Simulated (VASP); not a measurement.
# ZrNbP (Pnma) in VASP: further runs

Runs on ZrNbP. Level: r2SCAN. Tasks: single point.

Program: VASP 6.6.1. These are calculated values, not measurements. Logs are shortened: lines on timing, memory, paths and dates and some standing lists are left out, and cuts for length are marked.

### Step 1. The cell of the first run

It takes space group Pnma (No. 62, orthorhombic). The conventional cell has a = 6.903 Å, b = 3.572 Å, c = 8.324 Å, α = 90.00°, β = 90.00°, γ = 90.00°. Zr (site symmetry m) has 5 P at 2.72 to 3.02 Å and 6 Nb at 3.01 to 3.34 Å and 6 Zr at 3.36 to 3.71 Å within 3.8 Å. Within 3.4 Å of Nb (site symmetry m) lie 4 P at 2.55 to 2.70 Å and 2 Nb at 2.79 Å and 6 Zr at 3.01 to 3.34 Å. Within 3.4 Å of P (site symmetry m) lie 4 Nb at 2.55 to 2.70 Å and 5 Zr at 2.72 to 3.02 Å.

### Step 2. Single point, r2SCAN

POSCAR reads:

```
ZrNbP
1.0
    6.9028341000      0.0000000000      0.0000000000
    0.0000000000      3.5718670000      0.0000000000
    0.0000000000      0.0000000000      8.3244926400
Zr Nb P
4 4 4
Direct
    0.0358984819      0.2500000000      0.3313532629
    0.4641015181      0.7500000000      0.8313532629
    0.5358984819      0.2500000000      0.1686467371
    0.9641015181      0.7500000000      0.6686467371
    0.1381313793      0.2500000000      0.9405744104
    0.3618686207      0.7500000000      0.4405744104
    0.6381313793      0.2500000000      0.5594255896
    0.8618686207      0.7500000000      0.0594255896
    0.2604139719      0.2500000000      0.6421019190
    0.2395860281      0.7500000000      0.1421019190
    0.7604139719      0.2500000000      0.8578980810
    0.7395860281      0.7500000000      0.3578980810
```

INCAR.step1 reads:

```
ALGO = Normal ; EDIFF = 1E-4
ENCUT = 520 ; GGA = PE
ISMEAR = -1 ; KPAR = 4
LASPH = T ; LCHARG = F
LREAL = F ; LWAVE = T
NBANDS = 72 ; NELM = 60
PREC = Accurate ; SIGMA = 0.1
```

INCAR.step2 reads:

```
ALGO = Normal ; EDIFF = 1E-6
ENCUT = 520 ; ISIF = 2
ISMEAR = -1 ; ISTART = 1
KPAR = 4 ; LASPH = T
LCHARG = T ; LMIXTAU = T
LREAL = F ; LVHAR = T
LWAVE = F ; METAGGA = R2SCAN
NBANDS = 72 ; NELM = 60
PREC = Accurate ; SIGMA = 0.1
```

KPOINTS reads:

```
k-points
0
Gamma
  5 9 4
```

Potentials or basis: VASP PAW PBE potentials, release 64 (Zr_sv, Nb_sv, P).

The run is started by

```
cat potpaw_PBE.64/Zr_sv/POTCAR potpaw_PBE.64/Nb_sv/POTCAR potpaw_PBE.64/P/POTCAR > POTCAR
cp INCAR.step1 INCAR
mpirun -np 4 vasp_std > vasp.out
cp INCAR.step2 INCAR
mpirun -np 4 vasp_std > vasp.out
```

OUTCAR:

```text
EDIFF = 1E-6
   ENCUT = 520
   ISIF = 2
   ISMEAR = -1
   ISTART = 1
   LASPH = T
   LREAL = F
   METAGGA = R2SCAN
   NELM = 60
   PREC = Accurate

 ion  position               nearest neighbor table
   1  0.036  0.250  0.331-  12 2.72  12 2.72  10 2.77  10 2.77   6 3.01   6 3.01   9 3.02   8 3.12
                             8 3.12   5 3.33   7 3.34   4 3.36   4 3.36   3 3.71   3 3.71
   2  0.464  0.750  0.831-  11 2.72  11 2.72   9 2.77   9 2.77   5 3.01   5 3.01  10 3.02   7 3.12
                             7 3.12   6 3.33   8 3.34   3 3.36   3 3.36   4 3.71   4 3.71
   3  0.536  0.250  0.169-  10 2.72  10 2.72  12 2.77  12 2.77   8 3.01   8 3.01  11 3.02   6 3.12
                             6 3.12   7 3.33   5 3.34   2 3.36   2 3.36   1 3.71   1 3.71
   4  0.964  0.750  0.669-   9 2.72   9 2.72  11 2.77  11 2.77   7 3.01   7 3.01  12 3.02   5 3.12
                             5 3.12   8 3.33   6 3.34   1 3.36   1 3.36   2 3.71   2 3.71
   5  0.138  0.250  0.941-  10 2.55  10 2.55   9 2.62  11 2.70   8 2.79   8 2.79   2 3.01   2 3.01
                             4 3.12   4 3.12   1 3.33   3 3.34
   6  0.362  0.750  0.441-   9 2.55   9 2.55  10 2.62  12 2.70   7 2.79   7 2.79   1 3.01   1 3.01
                             3 3.12   3 3.12   2 3.33   4 3.34
   7  0.638  0.250  0.559-  12 2.55  12 2.55  11 2.62   9 2.70   6 2.79   6 2.79   4 3.01   4 3.01
                             2 3.12   2 3.12   3 3.33   1 3.34
   8  0.862  0.750  0.059-  11 2.55  11 2.55  12 2.62  10 2.70   5 2.79   5 2.79   3 3.01   3 3.01
                             1 3.12   1 3.12   4 3.33   2 3.34
   9  0.260  0.250  0.642-   6 2.55   6 2.55   5 2.62   7 2.70   4 2.72   4 2.72   2 2.77   2 2.77
                             1 3.02
  10  0.240  0.750  0.142-   5 2.55   5 2.55   6 2.62   8 2.70   3 2.72   3 2.72   1 2.77   1 2.77
                             2 3.02
  11  0.760  0.250  0.858-   8 2.55   8 2.55   7 2.62   5 2.70   2 2.72   2 2.72   4 2.77   4 2.77
                             3 3.02
  12  0.740  0.750  0.358-   7 2.55   7 2.55   8 2.62   6 2.70   1 2.72   1 2.72   3 2.77   3 2.77
                             4 3.02

  LATTYP: Found a simple orthorhombic cell.
 ALAT       =     3.5718670000
 B/A-ratio  =     1.9325563074
 C/A-ratio  =     2.3305718382

  Lattice vectors:

 A1 = (   0.0000000000,  -3.5718670000,   0.0000000000)
 A2 = (   6.9028341000,   0.0000000000,   0.0000000000)
 A3 = (   0.0000000000,   0.0000000000,   8.3244926400)

Analysis of symmetry for initial positions (statically):
=====================================================================
 Subroutine PRICEL returns:
 Original cell was already a primitive cell.

 Routine SETGRP: Setting up the symmetry group for a
 simple orthorhombic supercell.

 Subroutine GETGRP returns: Found  8 space group operations
 (whereof  2 operations were pure point group operations)
 out of a pool of  8 trial point group operations.

The static configuration has the point symmetry S_2 .
 The point group associated with its full space group is D_2h.

Analysis of symmetry for dynamics (positions and initial velocities):
=====================================================================
 Subroutine PRICEL returns:
 Original cell was already a primitive cell.

 Routine SETGRP: Setting up the symmetry group for a
 simple orthorhombic supercell.

 Subroutine GETGRP returns: Found  8 space group operations
 (whereof  2 operations were pure point group operations)
 out of a pool of  8 trial point group operations.

The dynamic configuration has the point symmetry S_2 .
 The point group associated with its full space group is D_2h.

 Subroutine INISYM returns: Found  8 space group operations
 (whereof  2 operations are pure point group operations),
 and found     1 'primitive' translations

----------------------------------------------------------------------------------------

                                     Primitive cell

  volume of cell :     205.2487

  direct lattice vectors                    reciprocal lattice vectors
     6.902834100  0.000000000  0.000000000     0.144868033  0.000000000  0.000000000
     0.000000000  3.571867000  0.000000000     0.000000000  0.279965631  0.000000000
     0.000000000  0.000000000  8.324492640     0.000000000  0.000000000  0.120127441

  length of vectors
     6.902834100  3.571867000  8.324492640     0.144868033  0.279965631  0.120127441

  position of ions in fractional coordinates (direct lattice)
     0.035898482  0.250000000  0.331353263
     0.464101518  0.750000000  0.831353263
     0.535898482  0.250000000  0.168646737
     0.964101518  0.750000000  0.668646737
     0.138131379  0.250000000  0.940574410
     0.361868621  0.750000000  0.440574410
     0.638131379  0.250000000  0.559425590
     0.861868621  0.750000000  0.059425590
     0.260413972  0.250000000  0.642101919
     0.239586028  0.750000000  0.142101919
     0.760413972  0.250000000  0.857898081
     0.739586028  0.750000000  0.357898081

  ion indices of the primitive-cell ions
   primitive index   ion index
                 1           1
                 2           2
                 3           3
                 4           4
                 5           5
                 6           6
                 7           7
                 8           8
                 9           9
                10          10
                11          11
                12          12

----------------------------------------------------------------------------------------

 KPOINTS: k-points

Automatic generation of k-mesh.
 Grid dimensions read from file:
 generate k-points for:    5    9    4

 Generating k-lattice:

  Cartesian coordinates                     Fractional coordinates (reciprocal lattice)
     0.028973607  0.000000000  0.000000000     0.200000000  0.000000000  0.000000000
     0.000000000  0.031107292  0.000000000     0.000000000  0.111111111  0.000000000
     0.000000000  0.000000000  0.030031860     0.000000000  0.000000000  0.250000000

  Length of vectors
     0.028973607  0.031107292  0.030031860

  Shift w.r.t. Gamma in fractional coordinates (k-lattice)
     0.000000000  0.000000000  0.000000000

 Subroutine IBZKPT returns following result:
 ===========================================

 Found     45 irreducible k-points:

 Following reciprocal coordinates:
            Coordinates               Weight
  0.000000  0.000000  0.000000      1.000000
  0.200000  0.000000  0.000000      2.000000
  0.400000  0.000000  0.000000      2.000000
  0.000000  0.111111  0.000000      2.000000
  0.200000  0.111111  0.000000      4.000000
  0.400000  0.111111  0.000000      4.000000
[... 16 lines left out ...]
  0.200000  0.222222  0.250000      8.000000
  0.400000  0.222222  0.250000      8.000000
 [... further k-points ...]
   k-points           NKPTS =     45   k-points in BZ     NKDIM =     45   number of bands    NBANDS=     72
   number of dos      NEDOS =    301   number of ions     NIONS =     12
   total plane-waves  NPLWV =  96768
   dimension x,y,z NGX =    54 NGY =   28 NGZ =   64
   dimension x,y,z NGXF=   108 NGYF=   56 NGZF=  128
   ions per type =               4   4   4
   NGX,Y,Z   is equivalent  to a cutoff of  13.01, 13.03, 12.78 a.u.
   NGXF,Y,Z  is equivalent  to a cutoff of  26.01, 26.06, 25.56 a.u.
 SYSTEM =  unknown system
   PREC   = accura    normal or accurate (medium, high low for compatibility)
   ISTART =      1    job   : 0-new  1-cont  2-samecut
   ICHARG =      0    charge: 1-file 2-atom 10-const
   ISPIN  =      1    spin polarized calculation?
   LNONCOLLINEAR =      F non collinear calculations
   LSORBIT =      F    spin-orbit coupling
   LASPH  =      T    aspherical Exc in radial PAW
   ENCUT  =  520.0 eV  38.22 Ry    6.18 a.u.  12.83  6.64 15.48*2*pi/ulx,y,z
   NELM   =     60;   NELMIN=  2; NELMDL=  0     # of ELM steps
   EDIFF  = 0.1E-05   stopping-criterion for ELM
   LREAL  =      F    real-space projection
   EDIFFG = 0.1E-04   stopping-criterion for IOM
   NSW    =      0    number of steps for IOM
   IBRION =     -1    ionic relax: 0-MD 1-quasi-New 2-CG
   NFREE  =      0    steps in history (QN), initial steepest desc. (CG)
   ISIF   =      2    stress and relaxation
   ISYM   =      2    0-nonsym 1-usesym 2-fastsym
   POTIM  = 0.5000    time-step for ionic-motion
   TEBEG  =    0.0;   TEEND  =   0.0 temperature during run
   PSTRESS=    0.0 pullay stress
   NELECT =     120.0000    total number of electrons
   NUPDOWN=      -1.0000    fix difference up-down
   EMIN   =  10.00;   EMAX   =-10.00  energy-range for DOS
   EFERMI =   0.00;   METHOD = LEGACY
   ISMEAR =    -1;   SIGMA  =   0.10  broadening in eV -4-tet -1-fermi 0-gaus
   EFERMI_NEDOS =   21; number of points for ismear=-14 and -15
   IALGO  =     38    algorithm
   IMIX   =      4    mixing-type and parameters
     AMIX     =   0.40;   BMIX     =  1.00
     AMIX_MAG =   1.60;   BMIX_MAG =  1.00
  volume/ion in A,a.u.               =      17.10       115.42
  Fermi-wavevector in a.u.,A,eV,Ry     =   1.368911  2.586866 25.496178  1.873916
  Thomas-Fermi vector in A             =   2.494833
   LORBIT       =      0    0 simple, 1 ext, 2 COOP (PROOUT), +10 PAW based schemes
   METAGGA = R2SCAN    functional components
   LHFCALC =     F    Hartree Fock is set to
   AEXX    =    0.0000 exact exchange contribution
   IVDW    =     0    specifies the selected vdW correction
   LEPSILON=     F    determine dielectric tensor
   LRPA    =     F    only Hartree local field effects (RPA)
 non-spin polarized calculation
  energy-cutoff  :      520.00
  volume of cell :      205.25
 maximum number of plane-waves:      5574
 NGX is ok and might be reduce to    54
   NGX = 25   NGY = 13   NGZ = 31

 number of electron     119.9999991 magnetization

 Free energy of the ion-electron system (eV)
  ---------------------------------------------------
  ext. energy  EPLUGINS =         0.00000000
  ---------------------------------------------------
  free energy    TOTEN  =      -240.76714588 eV

  energy without entropy =     -240.59235269  energy(sigma->0) =     -240.67974928

 E-fermi :  11.3372     XC(G=0): -12.9446

 val. band max:       11.3362833682   @ k =   0.4000   0.1111   0.5000
 cond. band min:      11.3430359771   @ k =   0.2000   0.4444   0.5000
 fundamental gap:      0.0067526089
 Fermi energy:        11.3371678471

 k-point     1 :       0.0000    0.0000    0.0000
  band No.  band energies     occupation
      1     -45.3618      2.00000
      2     -45.3607      2.00000
      3     -45.2099      2.00000
      4     -45.2098      2.00000
      5     -39.3207      2.00000
      6     -39.3130      2.00000
[... 64 lines left out ...]
     71      13.5665      0.00000
     72      13.6884      0.00000

 k-point     2 :       0.2000    0.0000    0.0000
  band No.  band energies     occupation
      1     -45.3617      2.00000
      2     -45.3608      2.00000
      3     -45.2099      2.00000
      4     -45.2098      2.00000
      5     -39.3199      2.00000
      6     -39.3137      2.00000
[... 64 lines left out ...]
     71      13.2800      0.00000
     72      13.4568      0.00000

 k-point     3 :       0.4000    0.0000    0.0000
  band No.  band energies     occupation
      1     -45.3613      2.00000
      2     -45.3610      2.00000
      3     -45.2099      2.00000
      4     -45.2099      2.00000
      5     -39.3180      2.00000
      6     -39.3156      2.00000
[... 1564 lines left out ...]
     71      13.9612      0.00000
     72      14.0198      0.00000

 k-point    24 :       0.4000    0.2222    0.2500
  band No.  band energies     occupation
      1     -45.3401      2.00000
      2     -45.3399      2.00000
      3     -45.2241      2.00000
      4     -45.2240      2.00000
      5     -39.3087      2.00000
      6     -39.3070      2.00000
[... 64 lines left out ...]
     71      13.9626      0.00000
     72      14.0377      0.00000

 [... further k-points ...]

------------------------ aborting loop because EDIFF is reached ----------------------------------------

  FORCE on cell =-STRESS in cart. coord.  units (eV):
  Direction    XX          YY          ZZ          XY          YZ          ZX
  --------------------------------------------------------------------------------------
  -------------------------------------------------------------------------------------
  Total       -0.3965479     -0.2569707     -0.3500986     -0.0000000      0.0000000      0.0000000
  in kB       -3.0954635     -2.0059205     -2.7328791     -0.0000000      0.0000000      0.0000000
  external PRESSURE =      -2.6114210 kB  Pullay stress =       0.0000000 kB

 VOLUME and BASIS-vectors are now :
 -----------------------------------------------------------------------------
  energy-cutoff  :      520.00
  volume of cell :      205.25
      direct lattice vectors                 reciprocal lattice vectors
     6.902834100  0.000000000  0.000000000     0.144868033  0.000000000  0.000000000
     0.000000000  3.571867000  0.000000000     0.000000000  0.279965631  0.000000000
     0.000000000  0.000000000  8.324492640     0.000000000  0.000000000  0.120127441

 POSITION                                       TOTAL-FORCE (eV/Angst)
 -----------------------------------------------------------------------------------
      0.24780      0.89297      2.75835        -0.004164      0.000000      0.002553
      3.20362      2.67890      6.92059         0.004164      0.000000      0.002553
      3.69922      0.89297      1.40390        -0.004164     -0.000000     -0.002553
      6.65503      2.67890      5.56614         0.004164      0.000000     -0.002553
      0.95350      0.89297      7.82980         0.001615     -0.000000      0.006734
      2.49792      2.67890      3.66756        -0.001615      0.000000      0.006734
      4.40492      0.89297      4.65693         0.001615      0.000000     -0.006734
      5.94934      2.67890      0.49469        -0.001615      0.000000     -0.006734
      1.79759      0.89297      5.34517         0.008047     -0.000000     -0.004668
      1.65382      2.67890      1.18293        -0.008047      0.000000     -0.004668
      5.24901      0.89297      7.14157         0.008047     -0.000000      0.004668
      5.10524      2.67890      2.97932        -0.008047      0.000000      0.004668
 -----------------------------------------------------------------------------------
    total drift:                               -0.000000      0.000000      0.000000

  FREE ENERGIE OF THE ION-ELECTRON SYSTEM (eV)
  ---------------------------------------------------
  free  energy   TOTEN  =      -240.7671458816 eV

  energy  without entropy=     -240.5923526873  energy(sigma->0) =     -240.67974928
```

Run time: 26 min. Hardware: 4 MPI ranks of Oxide Virtual Turin-like, shared host; peak memory 0.68 GiB.

What came out:

```
Free energy            : -240.7671 eV
Pressure               : -0.3 GPa
Largest force          : 0.009 eV/Å
Band gap on the k mesh : zero (bands 60 and 61 overlap by 0.37 eV)
```

Forces on the atoms (eV/Å):
```
Zr  -0.004  0.000  0.003
Zr   0.004  0.000  0.003
Zr  -0.004  0.000 -0.003
Zr   0.004  0.000 -0.003
Nb   0.002  0.000  0.007
Nb  -0.002  0.000  0.007
Nb   0.002  0.000 -0.007
Nb  -0.002  0.000 -0.007
P    0.008  0.000 -0.005
P   -0.008  0.000 -0.005
P    0.008  0.000  0.005
P   -0.008  0.000  0.005
```

Levels at points of the mesh, in eV from the Fermi level:
```
           k point  band 56  band 57  band 58  band 59  band 60  band 61  band 62  band 63  band 64  band 65
(0.00, 0.00, 0.00)    -1.08    -1.02    -0.84    -0.36    -0.20     0.53     0.53     0.56     0.60     0.71
(0.00, 0.00, 0.50)    -1.37    -1.22    -1.22    -0.13    -0.13    -0.06    -0.06     0.93     0.93     1.52
```

Caveat: the PAW data sets were made with another functional, which shifts forces and pressure a little.

### Step 3. Single point, r2SCAN

This run uses another cell than the first one, of 16.76 Å³/atom.

POSCAR reads:

```
ZrNbP
1.0
    6.8565049600      0.0000000000      0.0000000000
    0.0000000000      3.5478940200      0.0000000000
    0.0000000000      0.0000000000      8.2686218800
Zr Nb P
4 4 4
Direct
    0.0363145450      0.2500000000      0.3315063086
    0.4636854550      0.7500000000      0.8315063086
    0.5363145450      0.2500000000      0.1684936914
    0.9636854550      0.7500000000      0.6684936914
    0.1381149540      0.2500000000      0.9402845319
    0.3618850460      0.7500000000      0.4402845319
    0.6381149540      0.2500000000      0.5597154681
    0.8618850460      0.7500000000      0.0597154681
    0.2596019570      0.2500000000      0.6417683061
    0.2403980430      0.7500000000      0.1417683061
    0.7596019570      0.2500000000      0.8582316939
    0.7403980430      0.7500000000      0.3582316939
```

INCAR.step1 reads:

```
PREC = Accurate ; ENCUT = 520
ISMEAR = -1 ; SIGMA = 0.1
LREAL = F ; LASPH = T
NELM = 100 ; NBANDS = 72
GGA = PE ; ALGO = Normal
EDIFF = 1E-4 ; LWAVE = T
LCHARG = F ; KPAR = 4
```

INCAR.step2 reads:

```
PREC = Accurate ; ENCUT = 520
EDIFF = 1E-6 ; ISMEAR = -1
SIGMA = 0.1 ; LREAL = F
LASPH = T ; NELM = 100
ALGO = Normal ; ISIF = 2
LWAVE = F ; LCHARG = F
METAGGA = R2SCAN ; LMIXTAU = T
NBANDS = 72 ; ISTART = 1
KPAR = 4
```

KPOINTS reads:

```
regular mesh
0
Gamma
  5 9 4
```

Potentials or basis: VASP PAW PBE potentials, release 64 (Zr_sv, Nb_sv, P).

The run is started by

```
cat potpaw_PBE.64/Zr_sv/POTCAR potpaw_PBE.64/Nb_sv/POTCAR potpaw_PBE.64/P/POTCAR > POTCAR
cp INCAR.step1 INCAR
mpirun -np 4 vasp_std > vasp.out
cp INCAR.step2 INCAR
mpirun -np 4 vasp_std > vasp.out
```

Run time: 25 min. Hardware: 4 MPI ranks of Oxide Virtual Turin-like, shared host; peak memory 0.67 GiB.

It converged, with:

| Property | Result |
| --- | --- |
| Free energy | -240.7246 eV |
| Pressure | 3.5 GPa |
| Largest force | 0.020 eV/Å |
| Band gap on the k mesh | zero (bands 60 and 61 overlap by 0.37 eV) |

Forces in eV/Å, atoms in the order of the input:
```
Zr   0.001  0.000 -0.001
Zr  -0.001  0.000 -0.001
Zr   0.001  0.000  0.001
Zr  -0.001  0.000  0.001
Nb  -0.005  0.000  0.003
Nb   0.005  0.000  0.003
Nb  -0.005  0.000 -0.003
Nb   0.005  0.000 -0.003
P    0.019  0.000 -0.004
P   -0.019  0.000 -0.004
P    0.019  0.000  0.004
P   -0.019  0.000  0.004
```

Stress tensor (GPa, compression positive):
```
3.46 0.00 0.00
0.00 3.59 0.00
0.00 0.00 3.46
```

Levels at points of the mesh, in eV from the Fermi level:
```csv
k point,band 58,band 59,band 60,band 61,band 62,band 63
"(0.00, 0.00, 0.00)",-0.87,-0.39,-0.21,0.53,0.53,0.57
"(0.00, 0.00, 0.50)",-1.25,-0.12,-0.12,-0.06,-0.06,0.96
```

Caveat: the cell stands under pressure; the PAW data sets were made with another functional, which shifts forces and pressure a little.

The gap in the log of VASP goes by the Fermi energy; the results here count the filled bands.